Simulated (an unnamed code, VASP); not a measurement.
# AlN: VASP beside the unnamed code

Wanted: the spread between two codes on one cell, functional and k mesh. The cell is taken from a series of runs on this material, whose earlier steps may have relaxed, scaled, displaced or heated it; both programs get it as it stands.

Main program and level: unnamed-code development build; plane waves, with VASP 6.6.1 beside it; HSE06.

## Step 1: The starting structure

The structure is hexagonal, space group P6_3mc (No. 186). The conventional cell has a = 3.113 Å, b = 3.113 Å, c = 4.981 Å, α = 90.00°, β = 90.00°, γ = 120.00°. Nearest to Al lie 4 N at 1.89 to 1.90 Å. Nearest to N lie 4 Al at 1.89 to 1.90 Å. Farther neighbours and most contacts between anions are not listed.

As a file:

```cif
data_structure
_symmetry_space_group_name_H-M 'P 1'
_symmetry_Int_Tables_number 1
_cell_length_a 3.1130
_cell_length_b 3.1130
_cell_length_c 4.9810
_cell_angle_alpha 90.000
_cell_angle_beta 90.000
_cell_angle_gamma 120.000
_cell_volume 41.80
loop_
_atom_site_label
_atom_site_type_symbol
_atom_site_fract_x
_atom_site_fract_y
_atom_site_fract_z
_atom_site_occupancy
Al1 Al 0.66667 0.33333 0.49901 1
Al2 Al 0.33333 0.66667 0.99901 1
N3 N 0.66667 0.33333 0.88099 1
N4 N 0.33333 0.66667 0.38099 1
```

## Step 2: unnamed code: single point, HSE06

The unnamed code runs on its PAW soft_1 files.

A single point takes one fixed geometry, so differences don't come from the geometry; what else differs is listed under the comparison.

Contents of input.yaml:

```yaml
crystal:
  lattice:
    - [3.113, 0.0, 0.0]
    - [-1.5565, 2.695937082, 0.0]
    - [0.0, 0.0, 4.981]
  atoms:
    - { symbol: Al, position: [0.6666666667, 0.3333333333, 0.4990073174] }
    - { symbol: Al, position: [0.3333333333, 0.6666666667, -0.0009926826] }
    - { symbol: "N", position: [0.6666666667, 0.3333333333, 0.8809926826] }
    - { symbol: "N", position: [0.3333333333, 0.6666666667, 0.3809926826] }
kpoints:
  mp_grid: { grid: [5, 5, 3] }
scf:
  occupations: { method: fixed }
hamiltonian:
  xc: hse06
  pseudopotentials: { kind: paw, paw: { folder: soft_1 } }
output:
  efg: { quadrupole_moments_barn: { Al: 0.1466, "N": 0.02044 } }
```

The run is started by

```console
$ dft run input.yaml --threads 4 --pin off --max-ram 8192MiB --backend cpu --events-out ev --progress --plain --runs-dir out
```

Numbers of over 12 decimals in the logs are rounded to 6 here.

Output:

```text
Engine: dft (development build), aarch64-unknown-linux-gnu
Pseudopotentials: kind: paw
Pseudopotential: Al, paw, valence charge 3, recommended cutoff 420 eV (normal), soft_1/Al.paw
Pseudopotential: N, paw, valence charge 5, recommended cutoff 420 eV (normal), soft_1/N.paw
Functional definition: HSE06
  parameter a = 0.25
  parameter omega = 0.11/bohr
  exchange = pbe_x - a*pbe_x_sr(omega) + a*exact_x_sr(omega)
  correlation = pbe_c
davidson cushion auto → on  (no smearing: the cushion is to keep the highest requested band from converging to the state above it; pin scf.eigensolver.cushion to override)
Crystal: 4 atoms, lattice volume = 41.803 Å³
Basis set: ecut = 420 eV, 809 PW (Γ)
Bands: 12, of which v1, the nominal top of the filled ones, is band 8 counted from 1 (7 counted from 0)
Symmetry: 12 space group operations
Space group: P63mc (ITA 186), of the structure as read, at distance tolerance 3.5e-5 Å
k-points: 10 of 75 (time reversal used)
Non-local potential: Al, projectors of the file, l = 0: 2, l = 1: 2, l = 2: 1
Non-local potential: N, projectors of the file, l = 0: 2, l = 1: 2, l = 2: 1
PAW form: soft (Blöchl's): semilocal exchange-correlation on the pseudo side does not see the compensation charge
PAW frozen core: Al, regenerated for the run's functional, and the local potential with it (the file was generated under x = pbe(κ = 0.804, μ = 0.219515), c = pbe(β = 0.066725))
PAW frozen core: N, regenerated for the run's functional, and the local potential with it (the file was generated under x = pbe(κ = 0.804, μ = 0.219515), c = pbe(β = 0.066725))
PAW one-centre angular grid: Al, 110 points (default); XC on 64 Gauss nodes
PAW one-centre angular grid: N, 110 points (default); XC on 64 Gauss nodes
Initial density: superposition of atomic densities (chi_scale 0.1, normalization cell, long waves kept (reshape's long-wave potential 0.00 eV rms))
Initial wavefunctions: pseudopotential atomic-orbital guess
Functional: x = pbe(κ = 0.804, μ = 0.219515), c = pbe(β = 0.066725), warm-up for x = pbe(κ = 0.804, μ = 0.219515) + 0.25 (exact − pbe) at short range (hse, ω = 0.207870 Å⁻¹), c = pbe(β = 0.066725); HSE06 as pw.x's `hse` composes it (authors' and Libxc's form: `xc: wpbeh`)
iter 1 solved again at ethr=6.18e-2 eV; its pass at ethr=1.00e-1 eV (dr2=9.89e0 eV) is discarded
SCF iter   1: F=—  HF=-1851.403932 eV  |F-HF|=—  |Δ(HF+E_count)|=         —  Δρ=1.39e-1  dr2=9.87e0  ethr=6.18e-2  ⟨swp⟩=2.0  Hψ=753  notcnv=0
preconditioner: auto → none  [insulator: Δε(μ)=5.442 eV  Ē_g=14.260 eV  n_scr=2 (ndim 8)  ℏωp=23.0 eV  f_vac=0.000]
SCF iter   2: F=—  HF=-1848.889235 eV  |F-HF|=—  |Δ(HF+E_count)|=    2.51e0  Δρ=7.55e-2  dr2=1.41e0  ethr=6.17e-2  ⟨swp⟩=3.0  Hψ=340  notcnv=0
iter 3 solved again at ethr=7.34e-4 eV; its pass at ethr=8.78e-3 eV (dr2=1.17e-1 eV) is discarded
SCF iter   3: F=—  HF=-1848.503189 eV  |F-HF|=—  |Δ(HF+E_count)|=   3.86e-1  Δρ=2.40e-2  dr2=1.17e-1  ethr=7.34e-4  ⟨swp⟩=2.2  Hψ=590  notcnv=0
SCF iter   4: F=—  HF=-1848.492153 eV  |F-HF|=—  |Δ(HF+E_count)|=   1.10e-2  Δρ=3.45e-3  dr2=2.64e-3  ethr=7.33e-4  ⟨swp⟩=2.0  Hψ=280  notcnv=0
SCF iter   5: F=—  HF=-1848.491519 eV  |F-HF|=—  |Δ(HF+E_count)|=   6.34e-4  Δρ=1.09e-3  dr2=2.41e-4  ethr=1.65e-5  ⟨swp⟩=4.1  Hψ=388  notcnv=0
SCF iter   6: F=-1848.491453 eV  HF=-1848.491467 eV  |F-HF|=1.41e-5  |Δ(HF+E_count)|=   5.19e-5  Δρ=2.30e-4  dr2=1.88e-5  ethr=1.51e-6  ⟨swp⟩=3.0  Hψ=364  notcnv=0
SCF 1 stopped early in 6 iterations: F = -1848.491453 eV  dr2 = 1.88e-5
  greatest PAW one-centre occupation: 0.789 electrons in one spin orbital (limit 2), on the N atom at site 3 (counted from 0), in its partial waves of l = 0
Initial density: handed on by an earlier stage of this run
Initial wavefunctions: those handed on with the density
Functional: x = pbe(κ = 0.804, μ = 0.219515) + 0.25 (exact − pbe) at short range (hse, ω = 0.207870 Å⁻¹), c = pbe(β = 0.066725); HSE06 as pw.x's `hse` composes it (authors' and Libxc's form: `xc: wpbeh`)
Exchange kernel: α = 0.2500, screened, ω = 0.2079 Å⁻¹, Wigner–Seitz truncation, v(0) = 1027.0628 eV·Å³, q-mesh 5×5×3, nearest image of the exchange supercell L = 14.94 Å, pair-density grid 20×20×30, without the augmentation charges, whose exchange is taken in its separable form by FFT convolution over the k-point mesh (sized by the pseudopotential files, 20×20×36 at the most), smooth part of the exact exchange by density-matrix convolution
Frozen-core exchange: fock
iter 1 solved again at ethr=3.97e-5 eV; its pass at ethr=1.00e-1 eV (dr2=6.35e-3 eV) is discarded
SCF iter   1: F=—  HF=-1849.430758 eV  |F-HF|=—  |Δ(HF+E_count)|=         —  Δρ=6.25e-3  dr2=7.00e-3  ethr=3.97e-5  ⟨swp⟩=5.0  Hψ=743  notcnv=0
preconditioner: auto → none  [insulator: Δε(μ)=5.499 eV  Ē_g=15.125 eV  n_scr=2 (ndim 8)  ℏωp=23.0 eV  f_vac=0.000]
SCF iter   2: F=—  HF=-1849.428021 eV  |F-HF|=—  |Δ(HF+E_count)|=   2.74e-3  Δρ=2.77e-3  dr2=1.48e-3  ethr=3.97e-5  ⟨swp⟩=2.0  Hψ=280  notcnv=0
iter 3 solved again at ethr=9.36e-8 eV; its pass at ethr=9.23e-6 eV (dr2=1.50e-5 eV) is discarded
SCF iter   3: F=-1849.427352 eV  HF=-1849.427368 eV  |F-HF|=1.57e-5  |Δ(HF+E_count)|=   6.53e-4  Δρ=2.25e-4  dr2=1.87e-5  ethr=9.36e-8  ⟨swp⟩=4.6  Hψ=754  notcnv=0
SCF 2 stopped early in 3 iterations: F = -1849.427352 eV  dr2 = 1.87e-5
  greatest PAW one-centre occupation: 0.790 electrons in one spin orbital (limit 2), on the N atom at site 3 (counted from 0), in its partial waves of l = 0
hybrid outer 1: dexx = +4.570e-3 eV
Exchange kernel: α = 0.2500, screened, ω = 0.2079 Å⁻¹, Wigner–Seitz truncation, v(0) = 1027.0628 eV·Å³, q-mesh 5×5×3, nearest image of the exchange supercell L = 14.94 Å, pair-density grid 20×20×30, without the augmentation charges, whose exchange is taken in its separable form by FFT convolution over the k-point mesh (sized by the pseudopotential files, 20×20×36 at the most), smooth part of the exact exchange by density-matrix convolution
Frozen-core exchange: fock
SCF iter   1: F=—  HF=-1849.432391 eV  |F-HF|=—  |Δ(HF+E_count)|=         —  Δρ=5.58e-4  dr2=6.35e-5  ethr=5.71e-6  ⟨swp⟩=3.3  Hψ=400  notcnv=0
preconditioner: auto → none  [insulator: Δε(μ)=5.543 eV  Ē_g=15.136 eV  n_scr=2 (ndim 8)  ℏωp=23.0 eV  f_vac=0.000]
SCF iter   2: F=—  HF=-1849.432380 eV  |F-HF|=—  |Δ(HF+E_count)|=   1.15e-5  Δρ=2.56e-4  dr2=1.42e-5  ethr=3.97e-7  ⟨swp⟩=2.3  Hψ=284  notcnv=0
iter 3 solved again at ethr=4.07e-10 eV; its pass at ethr=8.88e-8 eV (dr2=6.51e-8 eV) is discarded
SCF iter   3: F=-1849.432377 eV  HF=-1849.432377 eV  |F-HF|=5.97e-8  |Δ(HF+E_count)|=   2.56e-6  Δρ=1.65e-5  dr2=8.60e-8  ethr=4.07e-10  ⟨swp⟩=4.8  Hψ=741  notcnv=0  defer=1
eigensolver tolerance schedule calibrated: the retry pair's looser diagonalisation under-reported the residual by θ = 0.24 (0.10/decade); ethr = c·dr2/N_el runs at the constant in force after the calibration composes with the one it found (an armed cap, an earlier calibration), c = 9.3e-2
SCF 3 converged in 3 iterations: F = -1849.432377 eV  dr2 = 8.60e-8
  greatest PAW one-centre occupation: 0.790 electrons in one spin orbital (limit 2), on the N atom at site 2 (counted from 0), in its partial waves of l = 0
hybrid outer 2: dexx = +4.800e-5 eV
Exchange kernel: α = 0.2500, screened, ω = 0.2079 Å⁻¹, Wigner–Seitz truncation, v(0) = 1027.0628 eV·Å³, q-mesh 5×5×3, nearest image of the exchange supercell L = 14.94 Å, pair-density grid 20×20×30, without the augmentation charges, whose exchange is taken in its separable form by FFT convolution over the k-point mesh (sized by the pseudopotential files, 20×20×36 at the most), smooth part of the exact exchange by density-matrix convolution
Frozen-core exchange: fock
SCF iter   1: F=—  HF=-1849.432431 eV  |F-HF|=—  |Δ(HF+E_count)|=         —  Δρ=6.22e-5  dr2=2.04e-6  ethr=6.00e-8  ⟨swp⟩=3.6  Hψ=375  notcnv=0
preconditioner: auto → none  [insulator: Δε(μ)=5.548 eV  Ē_g=15.138 eV  n_scr=2 (ndim 8)  ℏωp=23.0 eV  f_vac=0.000]
SCF iter   2: F=—  HF=-1849.432431 eV  |F-HF|=—  |Δ(HF+E_count)|=   4.79e-7  Δρ=3.54e-5  dr2=2.35e-7  ethr=1.27e-8  ⟨swp⟩=3.0  Hψ=335  notcnv=0
SCF iter   3: F=-1849.432431 eV  HF=-1849.432431 eV  |F-HF|=3.10e-9  |Δ(HF+E_count)|=   3.80e-8  Δρ=1.30e-5  dr2=4.36e-8  ethr=1.47e-9  ⟨swp⟩=2.9  Hψ=291  notcnv=0
SCF 4 converged in 3 iterations: F = -1849.432431 eV  dr2 = 4.36e-8
hybrid outer 3: dexx = +6.834e-7 eV, Δε = 1.69e-3 eV (about 2.28e-4 eV left of the loop's levels)
hybrid SCF converged: 3 outer / 9 inner (+6 warm-up), |dexx| = 6.83e-7 eV, tail = 9.26e-8 eV
Stability not checked: this state was not tested for a lower state beside it, because the functional holds exact exchange (a hybrid, or Hartree-Fock), whose exchange loop this test does not read (fock_operator; see scf.lower_state_search)
Free energy (F): -1849.432431 eV
Frozen-core exchange: fock
Harris-Foulkes:  -1849.432431 eV  (|F-HF|=3.10e-9)
Internal energy: -1849.432431 eV  (E = F + TS)
E sigma→0 (E₀):  -1849.432431 eV
Fermi energy:    6.233020 eV
--- Per-component energies (eV) ---
  E_band       = 7.737743
  E_kinetic    = 314.381272
  E_local      = -420.460696  (includes V_loc(G=0)·N_el)
  E_nonlocal   = 87.013025
  E_hartree    = 156.122404
  E_xc         = -160.857902
  E_vxc        = -172.369389  (∫ρ·V_xc dr)
  E_exx        = -35.870337  (= α·E_x^exact, valence–valence)
  E_paw        = -1197.952068  (= ΣΔE_a)
  E_vpaw       = -41.332812  (= ΣTr[D̂ρ^β])
  E_aug_tail   = 0.001767  (compensation charges beyond the density's cutoff)
  E_ewald      = -591.669099
  E_core_change = -0.140798  (= ΣΔE_core)
  E_smearing   = -0.000000  (= −TS)
  E_closure    = -0.000000  (closes the sum)
  Σ components = -1849.432431   (vs F -1849.432431, Δ=2.27e-13)
--- PAW observables at the nuclei: V_zz in 10²¹ V/m², potentials from the cell's mean, atoms counted from 1 ---
  atom   1  Al V_zz =    +0.472366   η = 0.0000   by run symmetry: allowed   C_q = +1.6744 MHz
            electrostatic potential = -1230.961042 V   contact ρ = 10122.688939 e/Å³
  atom   2  Al V_zz =    +0.472366   η = 0.0000   by run symmetry: allowed   C_q = +1.6744 MHz
            electrostatic potential = -1230.961042 V   contact ρ = 10122.688939 e/Å³
  atom   3  N  V_zz =    -0.008349   η = 0.0000   by run symmetry: allowed   C_q = -0.0041 MHz
            electrostatic potential = -516.355498 V   contact ρ = 1413.685810 e/Å³
  atom   4  N  V_zz =    -0.008349   η = 0.0000   by run symmetry: allowed   C_q = -0.0041 MHz
            electrostatic potential = -516.355498 V   contact ρ = 1413.685810 e/Å³
--- Band table (eV; the first three rows and the last of 10) ---
  k-point 0: bands = ["-10.4254", "-8.1575", "-0.2364", "5.2704", "5.2704", "5.9855", "5.9855", "6.2330", "11.7817"]
  k-point 1: bands = ["-9.9844", "-8.8920", "1.2178", "4.2253", "5.4408", "5.4408", "5.7981", "5.7981", "13.2999"]
  k-point 2: bands = ["-9.9027", "-7.8849", "0.4114", "3.2680", "4.2156", "4.7111", "5.8505", "5.9492", "13.4636"]
  k-point 9: bands = ["-7.9620", "-7.7130", "0.5187", "1.0139", "2.5129", "3.4868", "4.6384", "5.2472", "13.5044"]
  guard bands above this table: 3 of the run's 12 bands. The solve was not asked for them (output.publish_guard_bands: true or output.eigenvalues: true publishes all)
fft plans: ranked — 6 lengths (probe disabled); 20 noted on the structural route
```

Elapsed: 5 s, on 4 threads of Arm Neoverse V1, shared host; peak memory 0.5 GiB.

In the SCF lines HF is the Harris–Foulkes energy and dr2 the Hartree energy of the density residual, in eV; the loop may stop once dr2 is under the threshold and the program's other checks hold. Hψ counts applications of the Hamiltonian.

[end of part 1 of 2]

[Lines on the potential files, build, host, timing and source positions are cut from VASP's logs without a mark.]

[Logs are printed without paths, hosts, clocks, repeated set-up lines and the standing remarks that a program may print on its own settings, such as how far it seeks lower states.]

[Hosts, paths, dates, database ids (printed as entryN), source tags and the programs' standing remarks are cut or masked in the printed files.]

[VASP runs that did not converge can be left out without a line of their own.]
